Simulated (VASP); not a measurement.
**CdSe (Cadmoselite): VASP by hand and through ASE**

Do runs on CdSe (Cadmoselite) driven from ASE scripts give what the hand-typed input gives? All runs use LDA. The start is a cell from a database of measured crystal structures.

Program: VASP 6.6.1. Level of theory: LDA; plane waves and PAW (Cd, Se). Results are calculated unless marked as measured.

Report form: the programs' logs are mostly left out.

## Step 1: The structure

The structure is hexagonal, space group P6_3mc (No. 186). The conventional cell has a = 4.299 Å, b = 4.299 Å, c = 7.010 Å, α = 90.00°, β = 90.00°, γ = 120.00°. Cd has 4 Se at 2.63 to 2.64 Å nearest. Se has 4 Cd at 2.63 to 2.64 Å nearest. Farther neighbours and most contacts between anions are not listed.

## Step 2: Reference run

A single point gives energy, forces and stress at these settings. LDA, the lowest rung, knows the local density alone.

INCAR

```
SYSTEM = CdSe
PREC = Accurate
ENCUT = 400
EDIFF = 1E-06
NELM = 100
ISMEAR = -1
SIGMA = 0.05
LREAL = .FALSE.
ALGO = Normal
GGA = CA
NBANDS = 24
LORBIT = 11
LWAVE = .FALSE.
LCHARG = .FALSE.
KPAR = 4
ISIF = 2
```

POSCAR

```
CdSe
1.0
    4.2990000000      0.0000000000      0.0000000000
   -2.1495000000      3.7230432109      0.0000000000
    0.0000000000      0.0000000000      7.0100000000
Cd Se
2 2
Direct
    0.3333333333      0.6666666667      0.0000000000
    0.6666666667      0.3333333333      0.5000000000
    0.3333333333      0.6666666667      0.3767900000
    0.6666666667      0.3333333333      0.8767900000
```

KPOINTS

```
Automatic mesh
0
Gamma
7 7 4
0 0 0
```

PAW data sets: Cd and Se (LDA family, release 64).

The run is started by

```bash
> mpirun -np 4 vasp_std
```

Wall time 4.8 s (4 MPI ranks of Intel Xeon 6975P-C (Granite Rapids), shared host); peak memory 0.69 GiB; 17 s of CPU time.

The gap is read on the k-mesh alone, so it is an upper bound where the band edges lie off the mesh.

Numbers from this step:

```yaml
scf_cycles: 13
electrons: 36
bands: 24
irreducible_k_points: 24
symmetry_operations: 12
free_energy_toten: -13.50 eV
energy_at_zero_smearing: -13.50 eV
fermi_energy: 1.081 eV
pressure: -1.760 GPa
metallic: no
valence_top_at_k: 0, 0, 0
conduction_bottom_at_k: 0, 0, 0
least_direct_gap_at_k: 0, 0, 0
gap_on_the_k_mesh: 0.4272 eV
least_direct_gap_on_the_k_mesh: 0.4272 eV
```

The pressure is -1.76 GPa and the largest force 0.030 eV/Å, so the cell is not at a minimum at these settings.

## Step 3: A single point (LDA, through ASE)

The single point through ASE, with the structure read from a POSCAR.

run.py

```python
import numpy as np
from ase.calculators.vasp import Vasp
from ase.io import read
from ase.dft.bandgap import bandgap

atoms = read('structure.vasp')

calc = Vasp(
    xc='lda',
    pp='LDA',
    prec='Accurate',
    encut=400,
    ediff=1e-06,
    nelm=100,
    ismear=-1,
    sigma=0.05,
    lreal=False,
    algo='Normal',
    nbands=24,
    lorbit=11,
    lwave=False,
    lcharg=False,
    kpar=4,
    isif=2,
    pp_version='64',
    setups={'Cd': '', 'Se': ''},
    kpts=(7, 7, 4),
    gamma=True,
    txt='vasp.out',
)
atoms.calc = calc

print("energy (eV):", round(atoms.get_potential_energy(), 6))
print("Fermi level (eV):", round(calc.get_fermi_level(), 4))
print("forces (eV/A):")
print(np.round(atoms.get_forces(), 4))
print("stress (GPa, Voigt, tension positive):", np.round(atoms.get_stress() * 160.21766, 3))
gap, p1, p2 = bandgap(calc, direct=False)
print("gap on the mesh (eV):", round(gap, 4))
```

structure.vasp

```
CdSe
1.0
    4.2990000000      0.0000000000      0.0000000000
   -2.1495000000      3.7230432109      0.0000000000
    0.0000000000      0.0000000000      7.0100000000
Cd Se
2 2
Direct
    0.3333333333      0.6666666667      0.0000000000
    0.6666666667      0.3333333333      0.5000000000
    0.3333333333      0.6666666667      0.3767900000
    0.6666666667      0.3333333333      0.8767900000
```

The run is started by

```bash
> export ASE_VASP_COMMAND="mpirun -np 4 vasp_std"
> python run.py
```

It took 5.4 s on 4 MPI ranks; peak memory 0.7 GiB; 17 s of CPU time.

The energy equals that of the run typed by hand within 0.01 meV an atom.

## Step 4: Total energy, forces and stress (LDA, through ASE)

The single point through ASE, with the structure read from a CIF with its space group.

Changes to run.py since step 3:

```diff
@@ -5,3 +5,3 @@
 
-atoms = read('structure.vasp')
+atoms = read('CdSe.cif')
```

CdSe.cif

```cif
data_CdSe
_cell_length_a 4.29900000
_cell_length_b 4.29900000
_cell_length_c 7.01000000
_cell_angle_alpha 90.00000000
_cell_angle_beta 90.00000000
_cell_angle_gamma 120.00000000
_space_group_name_H-M_alt 'P6_3mc'
_space_group_name_Hall 'P 6c -2c'
_space_group_IT_number 186
loop_
_space_group_symop_operation_xyz
'x,y,z'
'x-y,x,z+1/2'
'-y,x-y,z'
'-x,-y,z+1/2'
'-x+y,-x,z'
'y,-x+y,z+1/2'
'y,x,z+1/2'
'x,x-y,z'
'x-y,-y,z+1/2'
'-y,-x,z'
'-x,-x+y,z+1/2'
'-x+y,y,z'
loop_
_atom_site_label
_atom_site_type_symbol
_atom_site_symmetry_multiplicity
_atom_site_Wyckoff_symbol
_atom_site_fract_x
_atom_site_fract_y
_atom_site_fract_z
_atom_site_occupancy
Cd1 Cd 2 b 0.3333333333 0.6666666667 0.0000000000 1
Se1 Se 2 b 0.3333333333 0.6666666667 0.3767900000 1
```

It took 5.4 s on 4 MPI ranks; peak memory 0.7 GiB; 17 s of CPU time.

The energy equals that of the run typed by hand within 0.01 meV an atom.

## Step 5: Relaxing cell and atoms (LDA, through ASE)

Properties are meant for the cell that this level of theory prefers, so cell and atoms are relaxed first (ISIF = 3) until forces and stress are small; EDIFFG sets the threshold.

Changes to run.py since step 4:

```diff
@@ -2,6 +2,8 @@
 from ase.calculators.vasp import Vasp
-from ase.io import read
-from ase.dft.bandgap import bandgap
+from ase import Atoms
 
-atoms = read('CdSe.cif')
+atoms = Atoms(['Cd', 'Cd', 'Se', 'Se'],
+              cell=[[4.299, 0.0, 0.0], [-2.1495, 3.72304321, 0.0], [0.0, 0.0, 7.01]],
+              scaled_positions=[[0.33333333, 0.66666667, 0.0], [0.66666667, 0.33333333, 0.5], [0.33333333, 0.66666667, 0.37679], [0.66666667, 0.33333333, 0.87679]],
+              pbc=True)
 
@@ -23,3 +25,6 @@
     kpar=4,
-    isif=2,
+    ibrion=2,
+    nsw=60,
+    isif=3,
+    ediffg=-0.01,
     pp_version='64',
@@ -37,3 +42,5 @@
 print("stress (GPa, Voigt, tension positive):", np.round(atoms.get_stress() * 160.21766, 3))
-gap, p1, p2 = bandgap(calc, direct=False)
-print("gap on the mesh (eV):", round(gap, 4))
+print("cell (A, degrees):", np.round(atoms.cell.cellpar(), 4))
+print("volume (A^3):", round(atoms.get_volume(), 4))
+print("positions:")
+print(np.round(atoms.get_scaled_positions(), 5))
```

Wall time 12 s (4 MPI ranks); peak memory 0.73 GiB.

The run keeps the 12 symmetry operations of its start, so it cannot find a distortion of lower symmetry.

Step by step:

```tsv
step	energy less that of the first step (eV)	largest force (eV/Å)	pressure (GPa)	volume (Å³)
1	0.0000	0.0298	-1.76	112.20
2	-0.0162	0.0151	0.86	107.27
3	-0.0199	0.0202	0.00	108.71
4	-0.0199	0.0096	0.00	108.71
```

```tsv
conventional cell, symmetrised	before	after	change
a (Å)	4.299	4.255	-1.0 %
b (Å)	4.299	4.255	-1.0 %
c (Å)	7.010	6.933	-1.1 %
volume (Å³/atom)	28.05	27.18	-3.1 %
```

Final coordinates:

```
Cd Se
1.0
     4.25500    0.00000    0.00000
    -2.12750    3.68494    0.00000
     0.00000    0.00000    6.93328
Cd Se
2 2
Cartesian
  0.0000 2.4566 0.0019
  2.1275 1.2283 3.4686
  0.0000 2.4566 2.6105
  2.1275 1.2283 6.0771
```

This step gave:

| Property | Result |
| --- | --- |
| free energy (TOTEN) | -13.52 eV |
| Fermi energy | 1.378 eV |
| pressure | 0.003860 GPa |
| SCF cycles over all ionic steps | 31 |
| gap on the k-mesh | 0.4951 eV |
| least direct gap on the k-mesh | 0.4951 eV |

It ends with a largest force of 0.010 eV/Å and a pressure of 0.00 GPa.

## Step 6: Energy against volume, from ASE (LDA)

An ASE loop scales the volume and fits the energies, which gives the bulk modulus from energies alone.

run.py

```python
import numpy as np
from ase.calculators.vasp import Vasp
from ase.io import read
from ase.eos import EquationOfState
from ase.units import GPa

atoms = read('structure.vasp')

calc = Vasp(
    xc='lda',
    pp='LDA',
    prec='Accurate',
    encut=400,
    ediff=1e-06,
    nelm=100,
    ismear=-1,
    sigma=0.05,
    lreal=False,
    algo='Normal',
    nbands=24,
    lorbit=11,
    lwave=False,
    lcharg=False,
    kpar=4,
    isif=2,
    pp_version='64',
    setups={'Cd': '', 'Se': ''},
    kpts=(7, 7, 4),
    gamma=True,
    txt='vasp.out',
)
atoms.calc = calc

cell, volumes, energies = atoms.get_cell(), [], []
for x in [0.94, 0.96, 0.98, 1.0, 1.02, 1.04, 1.06]:
    atoms.set_cell(cell * x ** (1 / 3), scale_atoms=True)
    volumes.append(atoms.get_volume())
    energies.append(atoms.get_potential_energy())
    print(f"{x:.2f}  V = {volumes[-1]:.4f} A^3  E = {energies[-1]:.6f} eV")
v0, e0, b0 = EquationOfState(volumes, energies, eos="birchmurnaghan").fit()
print(f"V0 = {v0:.4f} A^3  E0 = {e0:.6f} eV  B0 = {b0 / GPa:.2f} GPa")
```

structure.vasp is that of step 3.

It took 35 s on 4 MPI ranks; peak memory 0.72 GiB.

Numbers from this step:

```yaml
bulk_modulus: 57.52 GPa
equilibrium_volume_of_the_fit: 27.35 Å³/atom
```

The fitted volume lies +0.62 % from the relaxed one.

## Step 7: Relaxation driven by ASE (LDA)

Here ASE drives the relaxation and calls VASP for forces and stress at each step.

run.py

```python
import numpy as np
from ase.calculators.vasp import Vasp
from ase import Atoms
from ase.optimize import BFGS
from ase.filters import FrechetCellFilter

atoms = Atoms(['Cd', 'Cd', 'Se', 'Se'],
              cell=[[4.299, 0.0, 0.0], [-2.1495, 3.72304321, 0.0], [0.0, 0.0, 7.01]],
              scaled_positions=[[0.33333333, 0.66666667, 0.0], [0.66666667, 0.33333333, 0.5], [0.33333333, 0.66666667, 0.37679], [0.66666667, 0.33333333, 0.87679]],
              pbc=True)

calc = Vasp(
    xc='lda',
    pp='LDA',
    prec='Accurate',
    encut=400,
    ediff=1e-06,
    nelm=100,
    ismear=-1,
    sigma=0.05,
    lreal=False,
    algo='Normal',
    nbands=24,
    lorbit=11,
    lwave=False,
    lcharg=False,
    kpar=4,
    isif=2,
    pp_version='64',
    setups={'Cd': '', 'Se': ''},
    kpts=(7, 7, 4),
    gamma=True,
    txt='vasp.out',
)
atoms.calc = calc

BFGS(FrechetCellFilter(atoms)).run(fmax=0.02, steps=30)
print("cell (A, degrees):", np.round(atoms.cell.cellpar(), 4))
print("volume (A^3):", round(atoms.get_volume(), 4))
print("energy (eV):", round(atoms.get_potential_energy(), 6))
print("Fermi level (eV):", round(calc.get_fermi_level(), 4))
print("forces (eV/A):")
print(np.round(atoms.get_forces(), 4))
print("stress (GPa, Voigt, tension positive):", np.round(atoms.get_stress() * 160.21766, 3))
```

Wall time 20 s (4 MPI ranks); peak memory 0.68 GiB; 68 s of CPU time.

Numbers from this step:

```yaml
optimizer_steps: 3
volume_after_bfgs: 27.16 Å³/atom
```

## Step 8: Total energy, forces and stress (LDA, through ASE), changed input

A single point gives energy, forces and stress at these settings. Some settings are moved from the usual, to see what they do.

Changes to run.py since step 7:

```diff
@@ -3,4 +3,3 @@
 from ase import Atoms
-from ase.optimize import BFGS
-from ase.filters import FrechetCellFilter
+from ase.dft.bandgap import bandgap
 
@@ -16,8 +15,8 @@
     encut=400,
-    ediff=1e-06,
+    ediff=1e-05,
     nelm=100,
-    ismear=-1,
-    sigma=0.05,
+    ismear=-5,
+    sigma=0.005,
     lreal=False,
-    algo='Normal',
+    algo='Damped',
     nbands=24,
@@ -28,2 +27,3 @@
     isif=2,
+    time=0.1,
     pp_version='64',
@@ -36,5 +36,2 @@
 
-BFGS(FrechetCellFilter(atoms)).run(fmax=0.02, steps=30)
-print("cell (A, degrees):", np.round(atoms.cell.cellpar(), 4))
-print("volume (A^3):", round(atoms.get_volume(), 4))
 print("energy (eV):", round(atoms.get_potential_energy(), 6))
@@ -44 +41,3 @@
 print("stress (GPa, Voigt, tension positive):", np.round(atoms.get_stress() * 160.21766, 3))
+gap, p1, p2 = bandgap(calc, direct=False)
+print("gap on the mesh (eV):", round(gap, 4))
```

The job ended after 8.2 s (4 MPI ranks; peak memory 0.79 GiB).

With tetrahedra SIGMA is not used. ALGO and TIME act on the way to self-consistency or on speed; a fully converged result doesn't depend on them, though slow mixing can meet EDIFF with the stress still off.

Numbers from this step:

| Quantity | Value |
| --- | --- |
| SCF cycles | 32 |
| free energy (TOTEN) | -13.50 eV |
| Fermi energy | 0.9077 eV |
| pressure | -1.764 GPa |
| gap on the k-mesh | 0.4273 eV |
| least direct gap on the k-mesh | 0.4273 eV |

The pressure is -1.76 GPa and the largest force 0.030 eV/Å, so the cell is not at a minimum at these settings.

## Step 9: Side by side

| run | atoms | mesh | energy (eV/atom) | pressure (GPa) |
| --- | --- | --- | --- | --- |
| INCAR by hand | 4 | 7×7×4 | -3.37506 | -1.760 |
| ASE, structure read from a POSCAR | 4 | 7×7×4 | -3.37506 | -1.760 |
| ASE, structure read from a CIF with its space group | 4 | 7×7×4 | -3.37506 | -1.760 |

## Step 10: Outcome

| Item | Value |
| --- | --- |
| energy, INCAR by hand | -3.37506 eV/atom |
| energy, ASE, structure read from a POSCAR | -3.37506 eV/atom |
| energy, ASE, structure read from a CIF with its space group | -3.37506 eV/atom |
| volume from VASP's own relaxation | 27.18 Å³/atom |
| volume from the fit of the ASE volume loop | 27.35 Å³/atom |
| volume from BFGS in ASE | 27.16 Å³/atom |

What this shows: With the structure read from a POSCAR, ASE's run reproduces the energy of the run typed by hand. With the structure read from a CIF with its space group, ASE's run reproduces the energy of the run typed by hand. The routes to the equilibrium volume agree within 0.68 %. VASP's relaxation keeps the plane waves of its start, while ASE starts VASP afresh at each cell, and a loop at fixed shape can't relax anything but the volume.

[Lines on the potential files, build, host, timing and source positions are cut from VASP's logs without a mark.]

[Logs are printed without paths, hosts, clocks, repeated set-up lines and the standing remarks that a program may print on its own settings, such as how far it seeks lower states.]

[Hosts, paths, dates, database ids (printed as entryN), source tags and the programs' standing remarks are cut or masked in the printed files.]

[A measured line is paired with the nearest computed mode of its activity, which favours agreement.]

[In band tables of VASP the shares of atoms and orbitals are scaled to a sum of 1 inside the atoms' spheres.]
